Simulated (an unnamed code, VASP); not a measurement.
# Cross-check of SrB6 between VASP and the unnamed code, part 2 of 2

Aim: how closely do two programs agree when they are given the same cell, functional and k mesh?

VASP 6.6.1 and the unnamed code.

So far. Step 2 (VASP: band structure, LDA): The k-mesh is coarse for a metal. At this level the cell is under a tension of 3.5 GPa, so at these settings it is away from equilibrium.

The database entry behind the starting cell differs from later determinations by our own check (about 0.2 % short, old inner coordinate), so it need not match the best structure at ambient conditions.

### 6. VASP: band structure, PBEsol

Level of this step: PBEsol; plane waves and PAW (Sr_sv, B) (VASP).

Levels along a path test the potential and the projectors away from the mesh points.

Input file INCAR:

```
SYSTEM = SrB6
PREC = Accurate
ENCUT = 420
EDIFF = 1E-06
NELM = 100
ISMEAR = 0
SIGMA = 0.02
LREAL = .FALSE.
ALGO = Normal
GGA = PS
NBANDS = 32
LORBIT = 11
LWAVE = .FALSE.
LCHARG = .FALSE.
KPAR = 2
NCORE = 4
```

Input file POSCAR:

```
SrB6
1.0
    4.1900000000      0.0000000000      0.0000000000
    0.0000000000      4.1900000000      0.0000000000
    0.0000000000      0.0000000000      4.1900000000
Sr B
1 6
Direct
    0.0000000000      0.0000000000      0.0000000000
    0.5000000000      0.5000000000      0.2070000000
    0.5000000000      0.5000000000      0.7930000000
    0.2070000000      0.5000000000      0.5000000000
    0.7930000000      0.5000000000      0.5000000000
    0.5000000000      0.2070000000      0.5000000000
    0.5000000000      0.7930000000      0.5000000000
```

Input file KPOINTS:

```
Automatic mesh
0
Gamma
3 3 3
0 0 0
```

Input file KPOINTS_OPT:

```
Line mode
12
Line-mode
Reciprocal
  0.00000000   0.00000000   0.00000000 GAMMA
  0.00000000   0.50000000   0.00000000 X

  0.00000000   0.50000000   0.00000000 X
  0.50000000   0.50000000   0.00000000 M

  0.50000000   0.50000000   0.00000000 M
  0.00000000   0.00000000   0.00000000 GAMMA

  0.00000000   0.00000000   0.00000000 GAMMA
  0.50000000   0.50000000   0.50000000 R

  0.50000000   0.50000000   0.50000000 R
  0.00000000   0.50000000   0.00000000 X

  0.50000000   0.50000000   0.00000000 M
  0.50000000   0.50000000   0.50000000 R
```

PAW data sets: Sr_sv and B (PBE family, release 64).

On the command line:

```sh
> mpirun -np 8 vasp_std
```

Numbers of over 12 decimals in the logs are rounded to 6 here.

Log:

```text
[banner, memory and clock lines left out]
running    8 mpi-ranks, on    1 nodes
[...]
[... a notice as in an earlier step ...]

 LDA part: xc-table for (Slater+PW92), standard interpolation
 POSCAR, INCAR and KPOINTS ok, starting setup
[...]
entering main loop
       N       E                     dE             d eps       ncg     rms          rms(c)
DAV:   1     0.575592972507E+02    0.57559E+02   -0.11299E+04   256   0.694E+02
DAV:   2    -0.478261358326E+02   -0.10539E+03   -0.99651E+02   328   0.164E+02
DAV:   3    -0.518249364890E+02   -0.39988E+01   -0.39661E+01   368   0.259E+01
DAV:   4    -0.518853263668E+02   -0.60390E-01   -0.60360E-01   376   0.266E+00
[...]
DAV:  12    -0.470049416185E+02    0.31163E-04   -0.14907E-04   296   0.524E-02    0.238E-02
DAV:  13    -0.470049344678E+02    0.71507E-05   -0.29075E-05   304   0.231E-02    0.849E-03
DAV:  14    -0.470049347245E+02   -0.25674E-06   -0.27750E-06   320   0.693E-03
   1 F= -.47004935E+02 E0= -.47004935E+02  d E =-.945947E-28
 Start KPOINTS_OPT (optional k-point list driver)
k-point batch [1-4\72]
       N       E                     dE             ncg
DAV:   1    -0.207372814720E+03   -0.43340E+03      256
DAV:   2    -0.591941397709E+03   -0.38457E+03      328
DAV:   3    -0.606373104514E+03   -0.14432E+02      376
DAV:   4    -0.606478619333E+03   -0.10551E+00      328
DAV:   5    -0.606479119822E+03   -0.50049E-03      312
DAV:   6    -0.606479132094E+03   -0.12271E-04      328
DAV:   7    -0.606479132466E+03   -0.37260E-06      264
[...]
k-point batch [69-72\72]
       N       E                     dE             ncg
DAV:   1    -0.178789260335E+03   -0.37763E+04      256
DAV:   2    -0.603646108506E+03   -0.42486E+03      336
DAV:   3    -0.618518131697E+03   -0.14872E+02      352
DAV:   4    -0.618679682242E+03   -0.16155E+00      296
DAV:   5    -0.618680734943E+03   -0.10527E-02      320
DAV:   6    -0.618680737352E+03   -0.24081E-05      304
DAV:   7    -0.618680737359E+03   -0.74758E-08      264
```

From OUTCAR (step 6):

```text
  Total        0.1294064      0.1294064      0.1294064     -0.0000000      0.0000000     -0.0000000
  in kB        2.8185401      2.8185401      2.8185401     -0.0000000      0.0000000     -0.0000000
  external PRESSURE =       2.8185401 kB  Pullay stress =       0.0000000 kB

 POSITION                                       TOTAL-FORCE (eV/Angst)
 -----------------------------------------------------------------------------------
      0.00000      0.00000      0.00000         0.000000      0.000000     -0.000000
      2.09500      2.09500      0.86733         0.000000     -0.000000     -0.689543
      2.09500      2.09500      3.32267         0.000000      0.000000      0.689543
      0.86733      2.09500      2.09500        -0.689543      0.000000      0.000000
      3.32267      2.09500      2.09500         0.689543     -0.000000     -0.000000
      2.09500      0.86733      2.09500         0.000000     -0.689543      0.000000
      2.09500      3.32267      2.09500         0.000000      0.689543     -0.000000
 -----------------------------------------------------------------------------------
    total drift:                               -0.000000      0.000000      0.000000

  FREE ENERGIE OF THE ION-ELECTRON SYSTEM (eV)
  ---------------------------------------------------
  free  energy   TOTEN  =       -47.0049347245 eV

  energy  without entropy=      -47.0049347245  energy(sigma->0) =      -47.00493472

[... 2 parts as in an earlier step ...]

[... 1 further part left out ...]
[key lines of the parts left out:]
E-fermi :   4.2895
```

The run ends at a pressure of 0.28 GPa, with forces up to 0.69 eV/Å.

### 7. The unnamed code: band structure, PBEsol

The same cell, functional, mesh and smearing now go to the unnamed code, which takes its cutoff from its data sets.

Input file input.yaml:

```yaml
crystal:
  lattice:
    - [4.19, 0.0, 0.0]
    - [0.0, 4.19, 0.0]
    - [0.0, 0.0, 4.19]
  atoms:
    - { symbol: Sr, position: [0.0, 0.0, 0.0] }
    - { symbol: B, position: [0.5, 0.5, 0.207] }
    - { symbol: B, position: [0.5, 0.5, 0.793] }
    - { symbol: B, position: [0.207, 0.5, 0.5] }
    - { symbol: B, position: [0.793, 0.5, 0.5] }
    - { symbol: B, position: [0.5, 0.207, 0.5] }
    - { symbol: B, position: [0.5, 0.793, 0.5] }
hamiltonian:
  xc: pbesol
  pseudopotentials: { kind: paw }
kpoints:
  mp_grid: { grid: [3, 3, 3] }
  band_path:
    path:
      - [0.0, 0.0, 0.0]
      - [0.0, 0.09091, 0.0]
      - [0.0, 0.18182, 0.0]
      - [0.0, 0.31818, 0.0]
      - [0.0, 0.40909, 0.0]
      - [0.0, 0.5, 0.0]
      - [0.09091, 0.5, 0.0]
      - [0.22727, 0.5, 0.0]
      - [0.31818, 0.5, 0.0]
      - [0.45455, 0.5, 0.0]
      - [0.5, 0.5, 0.0]
      - [0.40909, 0.40909, 0.0]
      - [0.27273, 0.27273, 0.0]
      - [0.18182, 0.18182, 0.0]
      - [0.04545, 0.04545, 0.0]
      - [0.0, 0.0, 0.0]
      - [0.13636, 0.13636, 0.13636]
      - [0.22727, 0.22727, 0.22727]
      - [0.36364, 0.36364, 0.36364]
      - [0.45455, 0.45455, 0.45455]
      - [0.5, 0.5, 0.5]
      - [0.36364, 0.5, 0.36364]
      - [0.27273, 0.5, 0.27273]
      - [0.13636, 0.5, 0.13636]
      - [0.04545, 0.5, 0.04545]
      - [0.5, 0.5, 0.04545]
      - [0.5, 0.5, 0.13636]
      - [0.5, 0.5, 0.27273]
      - [0.5, 0.5, 0.36364]
      - [0.5, 0.5, 0.5]
    npoints: 1
scf:
  occupations: { method: gaussian, width: 0.02 }
  n_extra_bands: 9
output:
  forces: true
  stress: true
  eigenvalues: true
```

On the command line:

```sh
> dft run input.yaml --threads 4 --pin off --max-ram 9216MiB --backend cpu --events-out ev --progress --plain --runs-dir out
```

Log:

```text
[...]
Crystal: 7 atoms, lattice volume = 73.560 Å³
Basis set: ecut = 420 eV, 1419 PW (Γ), exchange–correlation on 60×60×60 points (8 copies of the dense FFT grid, shifted against one another)
Bands: 23, of which v1, the nominal top of the filled ones, is band 14 counted from 1 (13 counted from 0)
Symmetry: 48 space group operations
[...]
k-points: 4 of 27
[...]
--- Band table (eV) ---
  k-point 0: bands = [... 10 lower, 3.7727, 8.3453, 8.3453, 8.3453, 11.7317, 11.7317, 11.7317, 12.8535, ... 5 higher]
  k-point 1: bands = [... 10 lower, 6.4420, 6.9724, 6.9724, 8.5984, 9.2207, 12.5610, 12.5610, 13.3613, ... 5 higher]
  k-point 2: bands = [... 10 lower, 6.4770, 6.4944, 6.7938, 7.0034, 11.2586, 11.4885, 14.0958, 14.6037, ... 5 higher]
  k-point 3: bands = [... 10 lower, 5.4736, 6.6820, 7.0655, 7.0655, 13.5432, 13.5432, 14.1805, 14.3425, ... 5 higher]
[key lines of the parts left out:]
SCF converged after 6 iterations
Free energy (F): -4411.187601 eV
Fermi energy:    8.909545 eV
P = ⅓ Tr σ = -0.1981 GPa (-1.981 kbar)
```

Wall time 0.78 s (4 threads of Arm Neoverse V1, shared host); peak memory 0.3 GiB; 2.3 s of CPU time.

### 8. Differences

What differs besides the data sets and the points named for the pairs above, as far as they apply: VASP leaves aspherical gradient terms in its spheres out (LASPH is not set), the unnamed code keeps them. Total energies have different zeros and are not compared.

Compared:

```csv
quantity,unnamed code,VASP,difference
pressure (GPa),-0.20,0.28,-0.48
gap over the path points (eV),0.051,0.038,+0.013
```

Forces (eV/Å; atoms numbered as in POSCAR):

```csv
atom,"unnamed code x, y, z","VASP x, y, z"
Sr1,"0.000, 0.000, 0.000","0.000, 0.000, 0.000"
B2,"0.000, 0.000, -0.658","0.000, 0.000, -0.690"
B3,"0.000, 0.000, 0.658","0.000, 0.000, 0.690"
B4,"-0.658, 0.000, 0.000","-0.690, 0.000, 0.000"
B5,"0.658, 0.000, 0.000","0.690, 0.000, 0.000"
B6,"0.000, -0.658, 0.000","0.000, -0.690, 0.000"
B7,"0.000, 0.658, 0.000","0.000, 0.690, 0.000"
```

Levels at points of the path, from each program's valence-band top (eV; 4 filled, then empty):

```csv
k (reciprocal lattice),unnamed code,VASP
0.000 0.000 0.000,-4.92 -0.35 -0.35 -0.35 3.04 3.04 3.04,-4.92 -0.36 -0.36 -0.36 3.05 3.05 3.05
0.000 0.091 0.000,-4.53 -0.56 -0.56 -0.32 2.45 3.28 3.28,-4.53 -0.56 -0.56 -0.33 2.46 3.30 3.30
0.000 0.182 0.000,-3.71 -1.00 -1.00 -0.26 1.62 3.74 3.74,-3.71 -1.01 -1.01 -0.26 1.62 3.75 3.75
0.000 0.318 0.000,-2.38 -1.66 -1.66 -0.11 0.61 3.88 3.88,-2.38 -1.67 -1.67 -0.12 0.60 3.88 3.88
0.000 0.409 0.000,-1.95 -1.95 -1.72 -0.03 0.20 3.77 3.77,-1.95 -1.95 -1.71 -0.03 0.18 3.76 3.76
0.000 0.500 0.000,-2.04 -2.04 -1.46 0.00 0.05 3.72 3.72,-2.05 -2.05 -1.46 0.00 0.04 3.71 3.71
0.091 0.500 0.000,-2.36 -2.09 -1.42 -0.29 0.35 3.68 4.09,-2.37 -2.10 -1.42 -0.29 0.34 3.68 4.08
0.227 0.500 0.000,-2.97 -2.29 -1.32 -1.28 1.39 3.58 5.45,-2.97 -2.30 -1.32 -1.28 1.38 3.58 5.44
0.318 0.500 0.000,-2.44 -2.12 -1.93 -1.25 2.22 3.53 5.76,-2.45 -2.11 -1.94 -1.25 2.22 3.54 5.74
0.455 0.500 0.000,-2.58 -2.54 -1.25 -1.18 3.38 3.51 5.36,-2.59 -2.55 -1.24 -1.18 3.39 3.52 5.35
```

The forces differ by 17 meV/Å r.m.s., which is 4.5 % of the r.m.s. force of 0.37 eV/Å (both taken over all components). Among the levels compared (up to four filled and three empty ones at each point), filled levels agree within 11 meV and empty ones within 25 meV. The unnamed code's pressure holds a Pulay correction of 0.23 GPa; VASP's holds none.

### 9. What moves the difference

The difference is large enough to ask for its cause, so further runs change the set-up of one program at a time, as the table lists.

```csv
run,r.m.s. force difference (% of the r.m.s. force)
as above,4.5
"cores kept as stored, as VASP does, whose cores stay as stored",3.7
The unnamed code's all-electron LAPW method,4.5
The unnamed code's larger PAW set (cutoff 760 eV),3.4
norm-conserving potentials (cutoff 1034 eV),1.1
```

Wall times of the further runs, in the table's order: the unnamed code 0.72 s, the unnamed code 6.2 s, the unnamed code 1.2 s and the unnamed code 1.6 s, on 4 threads of Arm Neoverse V1, shared host.

### 10. The unnamed code: band structure, r2SCAN

Levels along a path test the potential and the projectors away from the mesh points.

input.yaml: that of step 7 with these lines changed.

```diff
@@ -14,3 +14,3 @@
 hamiltonian:
-  xc: pbesol
+  xc: r2scan
   pseudopotentials: { kind: paw }
@@ -58 +58,5 @@
   eigenvalues: true
+  write_density: true
+  write_potential: true
+  elf: true
+  volumetric_format: npy
```

Log:

```text
[...]
Crystal: 7 atoms, lattice volume = 73.560 Å³
Basis set: ecut = 500 eV, 1863 PW (Γ), exchange–correlation on 128×128×128 points (64 copies of the dense FFT grid, shifted against one another)
Bands: 23, of which v1, the nominal top of the filled ones, is band 14 counted from 1 (13 counted from 0)
Symmetry: 48 space group operations
[...]
k-points: 4 of 27
[...]
--- Band table (eV) ---
  k-point 0: bands = [... 10 lower, 3.4195, 8.4233, 8.4233, 8.4233, 11.9998, 11.9998, 11.9998, 13.3299, ... 5 higher]
  k-point 1: bands = [... 10 lower, 6.3488, 6.9451, 6.9451, 8.6755, 9.4907, 12.9282, 12.9282, 13.9214, ... 5 higher]
  k-point 2: bands = [... 10 lower, 6.4075, 6.4563, 6.7132, 6.9843, 11.6202, 11.8193, 14.6166, 15.1386, ... 5 higher]
  k-point 3: bands = [... 10 lower, 5.3786, 6.6467, 7.0087, 7.0087, 13.9983, 13.9983, 14.6007, 14.8573, ... 5 higher]
[key lines of the parts left out:]
SCF converged after 6 iterations
Free energy (F): -4497.990851 eV
Fermi energy:    9.083106 eV
P = ⅓ Tr σ = 1.3723 GPa (13.723 kbar)
```

Wall time 1.5 s (4 threads); peak memory 0.43 GiB.

### 11. VASP: band structure, r2SCAN

The same cell, functional, mesh and smearing now go to VASP, with its own data sets and cutoff.

INCAR: that of step 6 with these lines changed.

```diff
@@ -9,3 +9,4 @@
 ALGO = Normal
-GGA = PS
+METAGGA = R2SCAN
+LASPH = .TRUE.
 NBANDS = 32
```

POSCAR is that of step 6.

KPOINTS is that of step 6.

KPOINTS_OPT is that of step 6.

On the command line:

```sh
> mpirun -np 8 vasp_std
```

Log:

```text
[banner, memory and clock lines left out]
running    8 mpi-ranks, on    1 nodes
[...]
[... a notice as in an earlier step ...]

 LDA part: xc-table for (None), standard interpolation
 POSCAR, INCAR and KPOINTS ok, starting setup
[...]
entering main loop
       N       E                     dE             d eps       ncg     rms          rms(c)
DAV:   1     0.396289871547E+02    0.39629E+02   -0.11605E+04   256   0.714E+02
DAV:   2    -0.686032773081E+02   -0.10823E+03   -0.10230E+03   328   0.169E+02
DAV:   3    -0.727989204913E+02   -0.41956E+01   -0.41554E+01   376   0.269E+01
DAV:   4    -0.728678133935E+02   -0.68893E-01   -0.68845E-01   352   0.290E+00
[...]
DAV:  11    -0.626883396800E+02   -0.40703E-04   -0.89421E-05   328   0.530E-02    0.345E-02
DAV:  12    -0.626883423052E+02   -0.26252E-05   -0.17292E-05   328   0.194E-02    0.655E-03
DAV:  13    -0.626883424764E+02   -0.17120E-06   -0.11985E-06   272   0.580E-03
   1 F= -.62688342E+02 E0= -.62688342E+02  d E =-.232432E-52
 Start KPOINTS_OPT (optional k-point list driver)
k-point batch [1-4\72]
       N       E                     dE             ncg
DAV:   1    -0.237679953344E+03   -0.46371E+03      256
DAV:   2    -0.643873854793E+03   -0.40619E+03      336
DAV:   3    -0.658962106539E+03   -0.15088E+02      376
DAV:   4    -0.659077909611E+03   -0.11580E+00      336
DAV:   5    -0.659078485796E+03   -0.57619E-03      304
DAV:   6    -0.659078500296E+03   -0.14500E-04      336
DAV:   7    -0.659078500572E+03   -0.27654E-06      248
[...]
k-point batch [69-72\72]
       N       E                     dE             ncg
DAV:   1    -0.207927274717E+03   -0.38055E+04      256
DAV:   2    -0.655846254387E+03   -0.44792E+03      336
DAV:   3    -0.671322568451E+03   -0.15476E+02      352
DAV:   4    -0.671497721116E+03   -0.17515E+00      312
DAV:   5    -0.671498857961E+03   -0.11368E-02      320
DAV:   6    -0.671498860990E+03   -0.30292E-05      320
DAV:   7    -0.671498861001E+03   -0.10303E-07      264
```

OUTCAR, selected parts (step 11):

```text
  Total        0.8244271      0.8244271      0.8244271      0.0000000      0.0000000     -0.0000000
  in kB       17.9564617     17.9564617     17.9564617      0.0000000      0.0000000     -0.0000000
  external PRESSURE =      17.9564617 kB  Pullay stress =       0.0000000 kB

 POSITION                                       TOTAL-FORCE (eV/Angst)
 -----------------------------------------------------------------------------------
      0.00000      0.00000      0.00000         0.000000      0.000000      0.000000
      2.09500      2.09500      0.86733         0.000000      0.000000     -0.620645
      2.09500      2.09500      3.32267        -0.000000     -0.000000      0.620645
      0.86733      2.09500      2.09500        -0.620645     -0.000000     -0.000000
      3.32267      2.09500      2.09500         0.620645      0.000000      0.000000
      2.09500      0.86733      2.09500        -0.000000     -0.620645     -0.000000
      2.09500      3.32267      2.09500         0.000000      0.620645      0.000000
 -----------------------------------------------------------------------------------
    total drift:                               -0.000000      0.000000      0.000000

  FREE ENERGIE OF THE ION-ELECTRON SYSTEM (eV)
  ---------------------------------------------------
  free  energy   TOTEN  =       -62.6883424764 eV

  energy  without entropy=      -62.6883424764  energy(sigma->0) =      -62.68834248

[... 2 parts as in an earlier step ...]

[... 1 further part left out ...]
[key lines of the parts left out:]
E-fermi :   4.4310
```

The run ends at a pressure of 1.80 GPa, with forces up to 0.62 eV/Å.

### 12. Comparison

What differs besides the data sets and the points named for the pairs above, as far as they apply: VASP keeps PBE cores, the unnamed code makes them for the functional; the cutoff is 500 eV in the unnamed code and 420 eV in VASP. Total energies have different zeros and are not compared.

The two programs side by side:

```csv
quantity,unnamed code,VASP,difference
pressure (GPa),1.37,1.80,-0.42
gap over the path points (eV),0.244,0.229,+0.015
```

Forces (eV/Å; atoms numbered as in POSCAR):

```csv
atom,"unnamed code x, y, z","VASP x, y, z"
Sr1,"0.000, 0.000, 0.000","0.000, 0.000, 0.000"
B2,"0.000, 0.000, -0.581","0.000, 0.000, -0.621"
B3,"0.000, 0.000, 0.581","0.000, 0.000, 0.621"
B4,"-0.581, 0.000, 0.000","-0.621, 0.000, 0.000"
B5,"0.581, 0.000, 0.000","0.621, 0.000, 0.000"
B6,"0.000, -0.581, 0.000","0.000, -0.621, 0.000"
B7,"0.000, 0.581, 0.000","0.000, 0.621, 0.000"
```

Levels at points of the path, from each program's valence-band top (eV; 4 filled, then empty):

```csv
k (reciprocal lattice),unnamed code,VASP
0.000 0.000 0.000,-5.35 -0.35 -0.35 -0.35 3.23 3.23 3.23,-5.35 -0.36 -0.36 -0.36 3.24 3.24 3.24
0.000 0.091 0.000,-4.91 -0.57 -0.57 -0.32 2.66 3.49 3.49,-4.91 -0.58 -0.58 -0.33 2.67 3.50 3.50
0.000 0.182 0.000,-4.01 -1.05 -1.05 -0.25 1.83 3.98 3.98,-4.01 -1.06 -1.06 -0.26 1.82 3.99 3.99
0.000 0.318 0.000,-2.56 -1.76 -1.76 -0.11 0.81 4.17 4.17,-2.57 -1.77 -1.77 -0.11 0.80 4.17 4.17
0.000 0.409 0.000,-2.07 -2.07 -1.84 -0.03 0.39 4.07 4.07,-2.07 -2.07 -1.84 -0.03 0.38 4.05 4.05
0.000 0.500 0.000,-2.17 -2.17 -1.56 0.00 0.24 4.01 4.01,-2.18 -2.18 -1.56 0.00 0.23 4.00 4.00
0.091 0.500 0.000,-2.50 -2.22 -1.51 -0.30 0.54 3.98 4.41,-2.50 -2.23 -1.51 -0.31 0.53 3.97 4.39
0.227 0.500 0.000,-3.24 -2.42 -1.41 -1.34 1.62 3.87 5.86,-3.23 -2.42 -1.41 -1.35 1.61 3.87 5.84
0.318 0.500 0.000,-2.56 -2.29 -2.02 -1.33 2.49 3.82 6.19,-2.57 -2.29 -2.03 -1.34 2.48 3.83 6.16
0.455 0.500 0.000,-2.69 -2.66 -1.34 -1.27 3.67 3.80 5.64,-2.70 -2.67 -1.34 -1.27 3.67 3.81 5.62
```

The forces differ by 21 meV/Å r.m.s., which is 6.3 % of the r.m.s. force of 0.33 eV/Å (both taken over all components). Among the levels compared (up to four filled and three empty ones at each point), filled levels agree within 12 meV and empty ones within 45 meV.

### 13. Looking for the cause

The difference is large enough to ask for its cause, so further runs change the set-up of one program at a time, as the table lists.

```csv
run,r.m.s. force difference (% of the r.m.s. force)
as above,6.3
"cores kept as stored, as VASP does",7.8
The unnamed code's all-electron LAPW method,6.0
The unnamed code's larger PAW set (cutoff 760 eV),4.7
norm-conserving potentials (cutoff 1160 eV),1.3
```

Wall times of the further runs, in the table's order: the unnamed code 1.4 s, the unnamed code 7.7 s, the unnamed code 2.3 s and the unnamed code 3.6 s, on 4 threads of Arm Neoverse V1, shared host.

### 14. Summary of results

- r.m.s. force difference (band structure, LDA): 11 % of the r.m.s. force
- r.m.s. difference of levels near the Fermi level (band structure, LDA): 150 meV
- difference in pressure (band structure, LDA): -0.91 GPa
- r.m.s. force difference (band structure, PBEsol): 4.5 % of the r.m.s. force
- r.m.s. force difference (band structure, r2SCAN): 6.3 % of the r.m.s. force

The r.m.s. force difference is 11 % of the r.m.s. force (band structure, LDA), beyond the 3 % picked in this series as the mark of a large difference. Also far apart in the band structure, LDA pair: the r.m.s. difference of levels near the Fermi level, 150 meV. For band structure, LDA: norm-conserving potentials (cutoff 1034 eV) cuts the r.m.s. force difference from 11 to 7.6 % of the r.m.s. force; whether that points to the cause isn't shown, since only the unnamed code's side was varied. The all-electron run, which needs no data set, lies 12 % of the r.m.s. force from VASP, against 11 for the unnamed code's PAW result. For band structure, PBEsol: with norm-conserving potentials (cutoff 1034 eV) the r.m.s. force difference shrinks in size, from 4.5 to 1.1 % of the r.m.s. force. The all-electron run, which needs no data set, lies 4.5 % of the r.m.s. force from VASP, against 4.5 for the unnamed code's PAW result. Differences of this kind measure data sets and numerical settings, not the functional's error against experiment.

[Lines on the potential files, build, host, timing and source positions are cut from VASP's logs without a mark.]

[Logs are printed without paths, hosts, clocks, repeated set-up lines and the standing remarks that a program may print on its own settings, such as how far it seeks lower states.]

[Hosts, paths, dates, database ids (printed as entryN), source tags and the programs' standing remarks are cut or masked in the printed files.]
